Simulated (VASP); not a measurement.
# Te3As2 (Kalgoorlieite) (C2/m) in VASP: single point with LDA

Aim: the single point of Te3As2 (Kalgoorlieite) with LDA.

Everything below comes from runs of VASP 6.6.1. Logs are shortened: lines on timing, memory, paths and dates and some standing lists are left out, and cuts for length are marked.

### Step 1. The cell of the first run

It takes space group C2/m (No. 12, monoclinic). The conventional cell has a = 14.357 Å, b = 4.020 Å, c = 9.899 Å, α = 90.00°, β = 95.11°, γ = 90.00°. Within 3.6 Å of Te (site symmetry m) lie 3 As at 2.74 to 2.99 Å. Te (site symmetry m) has 5 As at 2.65 to 3.26 Å within 3.5 Å. Within 3.6 Å of Te (site symmetry m) lie 3 As at 2.76 to 2.82 Å. As (site symmetry m) has 6 Te at 2.76 to 2.99 Å within 3.6 Å. Within 3.5 Å of As (site symmetry m) lie 5 Te at 2.65 to 3.26 Å.

### Step 2. Single point, LDA

Contents of INCAR:

```
PREC     = Accurate       # precision mode
ENCUT    = 520            # plane-wave cutoff, eV
EDIFF    = 1E-6           # SCF threshold, eV
ISMEAR   = 0              # smearing method
SIGMA    = 0.01           # smearing width, eV
LREAL    = F              # projectors in reciprocal space
LASPH    = T              # aspherical terms in the spheres
NELM     = 60             # most SCF steps
ALGO     = Normal         # electronic algorithm
ISIF     = 2              # what is computed and relaxed
LWAVE    = F              # write WAVECAR
LCHARG   = T              # write CHGCAR
LELF     = T              # ELF
LVHAR    = T            
NBANDS   = 39             # bands
LUSENCCL = F
```

Contents of KPOINTS:

```
regular mesh
0
Gamma
  4 4 2
```

Contents of POSCAR:

```
Te3As2
1.0
    7.1786500000     -2.0099500000      0.0000000000
    7.1786500000      2.0099500000      0.0000000000
   -0.8811692412      0.0000000000      9.8597029250
Te As
6 4
Direct
    0.0289000000      0.0289000000      0.2868000000
    0.9711000000      0.9711000000      0.7132000000
    0.7777000000      0.7777000000      0.3390000000
    0.2223000000      0.2223000000      0.6610000000
    0.3744000000      0.3744000000      0.0355000000
    0.6256000000      0.6256000000      0.9645000000
    0.2026000000      0.2026000000      0.1408000000
    0.7974000000      0.7974000000      0.8592000000
    0.6133000000      0.6133000000      0.4406000000
    0.3867000000      0.3867000000      0.5594000000
```

Potentials or basis: VASP PAW LDA potentials, release 64 (Te, As).

Run with:

```sh
$ cat potpaw_LDA.64/Te/POTCAR potpaw_LDA.64/As/POTCAR > POTCAR
$ mpirun -np 1 vasp_std > vasp.out
```

OUTCAR:

```text
PREC = Accurate
   ENCUT = 520
   EDIFF = 1E-6
   ISMEAR = 0
   LREAL = F
   LASPH = T
   NELM = 60
   ISIF = 2

 ion  position               nearest neighbor table
   1  0.029  0.029  0.287-   9 2.74   9 2.74   7 2.99
   2  0.971  0.971  0.713-  10 2.74  10 2.74   8 2.99
   3  0.778  0.778  0.339-   9 2.65   7 2.95   7 2.95  10 3.26  10 3.26
   4  0.222  0.222  0.661-  10 2.65   8 2.95   8 2.95   9 3.26   9 3.26
   5  0.374  0.374  0.035-   7 2.76   8 2.82   8 2.82
   6  0.626  0.626  0.965-   8 2.76   7 2.82   7 2.82
   7  0.203  0.203  0.141-   5 2.76   6 2.82   6 2.82   3 2.95   3 2.95   1 2.99
   8  0.797  0.797  0.859-   6 2.76   5 2.82   5 2.82   4 2.95   4 2.95   2 2.99
   9  0.613  0.613  0.441-   3 2.65   1 2.74   1 2.74   4 3.26   4 3.26
  10  0.387  0.387  0.559-   4 2.65   2 2.74   2 2.74   3 3.26   3 3.26

  LATTYP: Found a base centered monoclinic cell.
 ALAT       =    14.3573000000
 B/A-ratio  =     0.2799899703
 C/A-ratio  =     0.6894750406
 COS(beta)  =    -0.0890159856

  Lattice vectors:

 A1 = (   7.1786500000,  -2.0099500000,   0.0000000000)
 A2 = (   7.1786500000,   2.0099500000,   0.0000000000)
 A3 = (  -0.8811692412,   0.0000000000,   9.8597029250)

Analysis of symmetry for initial positions (statically):
=====================================================================
 Subroutine PRICEL returns:
 Original cell was already a primitive cell.

 Routine SETGRP: Setting up the symmetry group for a
 base centered monoclinic supercell.

 Subroutine GETGRP returns: Found  4 space group operations
 (whereof  4 operations were pure point group operations)
 out of a pool of  4 trial point group operations.

The static configuration has the point symmetry C_2h.

Analysis of symmetry for dynamics (positions and initial velocities):
=====================================================================
 Subroutine PRICEL returns:
 Original cell was already a primitive cell.

 Routine SETGRP: Setting up the symmetry group for a
 base centered monoclinic supercell.

 Subroutine GETGRP returns: Found  4 space group operations
 (whereof  4 operations were pure point group operations)
 out of a pool of  4 trial point group operations.

The dynamic configuration has the point symmetry C_2h.

 Subroutine INISYM returns: Found  4 space group operations
 (whereof  4 operations are pure point group operations),
 and found     1 'primitive' translations
[... 106 lines left out ...]
   ISIF   =      2    stress and relaxation
   ISYM   =      2    0-nonsym 1-usesym 2-fastsym
   POTIM  = 0.5000    time-step for ionic-motion
   TEBEG  =    0.0;   TEEND  =   0.0 temperature during run
   PSTRESS=    0.0 pullay stress
   NELECT =      56.0000    total number of electrons
   NUPDOWN=      -1.0000    fix difference up-down
   EMIN   =  10.00;   EMAX   =-10.00  energy-range for DOS
   EFERMI =   0.00;   METHOD = LEGACY
   ISMEAR =     0;   SIGMA  =   0.01  broadening in eV -4-tet -1-fermi 0-gaus
   EFERMI_NEDOS =   21; number of points for ismear=-14 and -15
   IALGO  =     38    algorithm
   IMIX   =      4    mixing-type and parameters
     AMIX     =   0.40;   BMIX     =  1.00
     AMIX_MAG =   1.60;   BMIX_MAG =  1.00
  volume/ion in A,a.u.               =      28.45       192.01
  Fermi-wavevector in a.u.,A,eV,Ry     =   0.952278  1.799544 12.338206  0.906833
  Thomas-Fermi vector in A             =   2.080826
   LORBIT       =      0    0 simple, 1 ext, 2 COOP (PROOUT), +10 PAW based schemes
   GGA     = CA    functional components
   LHFCALC =     F    Hartree Fock is set to
   AEXX    =    0.0000 exact exchange contribution
   IVDW    =     0    specifies the selected vdW correction
   LEPSILON=     F    determine dielectric tensor
   LRPA    =     F    only Hartree local field effects (RPA)
 non-spin polarized calculation
 Gauss-broadening in eV      SIGMA  =   0.01
  energy-cutoff  :      520.00
  volume of cell :      284.53
 maximum number of plane-waves:      7680
   NGX = 27   NGY = 27   NGZ = 37

 number of electron      56.0000000 magnetization

 Free energy of the ion-electron system (eV)
  ---------------------------------------------------
  ext. energy  EPLUGINS =         0.00000000
  ---------------------------------------------------
  free energy    TOTEN  =       -44.37967352 eV

  energy without entropy =      -44.37967352  energy(sigma->0) =      -44.37967352

 E-fermi :   5.5444     XC(G=0):  -9.6549

 val. band max:        5.4571673296   @ k =   0.2500   0.2500   0.5000
 cond. band min:       5.9283222437   @ k =   0.5000   0.5000   0.5000
 fundamental gap:      0.4711549141
 Fermi energy:         5.5444021174

 k-point     1 :       0.0000    0.0000    0.0000
  band No.  band energies     occupation
      1      -8.4005      2.00000
      2      -7.4365      2.00000
      3      -7.3277      2.00000
      4      -6.1027      2.00000
      5      -5.7119      2.00000
      6      -5.5549      2.00000
[... 577 lines left out ...]
     38       8.7452      0.00000
     39       9.7356      0.00000

------------------------ aborting loop because EDIFF is reached ----------------------------------------

  FORCE on cell =-STRESS in cart. coord.  units (eV):
  Direction    XX          YY          ZZ          XY          YZ          ZX
  --------------------------------------------------------------------------------------
  -------------------------------------------------------------------------------------
  Total       -3.2571646     -3.0657336     -3.1916056      0.0000000      0.0000000     -0.8812885
  in kB      -18.3412291    -17.2632732    -17.9720633      0.0000000      0.0000000     -4.9625723
  external PRESSURE =     -17.8588552 kB  Pullay stress =       0.0000000 kB

 VOLUME and BASIS-vectors are now :
 -----------------------------------------------------------------------------
  energy-cutoff  :      520.00
  volume of cell :      284.53
      direct lattice vectors                 reciprocal lattice vectors
     7.178650000 -2.009950000  0.000000000     0.069650979 -0.248762407  0.006224762
     7.178650000  2.009950000  0.000000000     0.069650979  0.248762407  0.006224762
    -0.881169241  0.000000000  9.859702925    -0.000000000  0.000000000  0.101422934

 POSITION                                       TOTAL-FORCE (eV/Angst)
 -----------------------------------------------------------------------------------
      0.16221      0.00000      2.82776         0.116142      0.000000     -0.048964
     13.31392      0.00000      7.03194        -0.116142      0.000000      0.048964
     10.86696      0.00000      3.34244         0.082583      0.000000     -0.035916
      2.60917      0.00000      6.51726        -0.082583      0.000000      0.035916
      5.34409      0.00000      0.35002        -0.050490      0.000000     -0.032591
      8.13204      0.00000      9.50968         0.050490      0.000000      0.032591
      2.78472      0.00000      1.38825        -0.034510      0.000000      0.099009
     10.69141      0.00000      8.47146         0.034510      0.000000     -0.099009
      8.41709      0.00000      4.34419         0.025592      0.000000      0.127603
      5.05904      0.00000      5.51552        -0.025592      0.000000     -0.127603
 -----------------------------------------------------------------------------------
    total drift:                               -0.000000      0.000000     -0.000000

  FREE ENERGIE OF THE ION-ELECTRON SYSTEM (eV)
  ---------------------------------------------------
  free  energy   TOTEN  =       -44.3796735237 eV

  energy  without entropy=      -44.3796735237  energy(sigma->0) =      -44.37967352
```

stdout:

```text
Offloading initialized ...    1 GPUs detected
 POSCAR found type information on POSCAR TeAs
 POSCAR found :  2 types and      10 ions
 scaLAPACK will be used selectively (only on CPU)
 LDA part: xc-table for (Slater(with rela. corr.)+CA(PZ))
 , standard interpolation
 POSCAR, INCAR and KPOINTS ok, starting setup
 FFT: planning ... GRIDC
 FFT: planning ... GRID_SOFT
 FFT: planning ... GRID
 WAVECAR not read
 entering main loop
```

It took 64 s on 1 × NVIDIA H100 80GB with 1 thread of AMD EPYC 7R13 (Zen 3), shared host; peak memory 1.5 GiB.

Results:

- Free energy: -44.3797 eV
- Pressure: -1.8 GPa
- Largest force: 0.130 eV/Å
- Band gap on the k mesh: 0.47 eV, indirect (least direct gap 0.53 eV)

Forces in eV/Å, atoms in the order of the input:
```
Te   0.116  0.000 -0.049
Te  -0.116  0.000  0.049
Te   0.083  0.000 -0.036
Te  -0.083  0.000  0.036
Te  -0.050  0.000 -0.033
Te   0.050  0.000  0.033
As  -0.035  0.000  0.099
As   0.035  0.000 -0.099
As   0.026  0.000  0.128
As  -0.026  0.000 -0.128
```

Stress tensor (GPa, compression positive):
```
-1.83  0.00 -0.50
 0.00 -1.73  0.00
-0.50  0.00 -1.80
```

Levels at points of the mesh, in eV from the valence-band top:
```
           k point  band 24  band 25  band 26  band 27  band 28  band 29  band 30  band 31  band 32  band 33
(0.00, 0.00, 0.00)    -0.62    -0.55    -0.51    -0.34    -0.33     1.14     1.40     1.69     1.89     1.90
(0.50, 0.00, 0.00)    -1.68    -1.13    -1.07    -0.71    -0.69     1.07     1.55     1.58     2.12     2.52
(0.50, 0.50, 0.00)    -0.94    -0.82    -0.80    -0.58    -0.43     0.51     0.79     1.70     1.75     2.17
(0.00, 0.00, 0.50)    -0.62    -0.44    -0.24    -0.13    -0.09     0.82     0.90     1.26     1.41     1.64
(0.50, 0.00, 0.50)    -1.15    -1.12    -0.74    -0.73    -0.28     0.93     0.99     1.47     1.84     1.95
(0.50, 0.50, 0.50)    -1.01    -0.51    -0.24    -0.15    -0.06     0.47     0.55     1.01     1.58     1.86
```

Caveat: spin-orbit coupling is left out, which moves the levels of the heavy elements. A k mesh can miss the band edges.
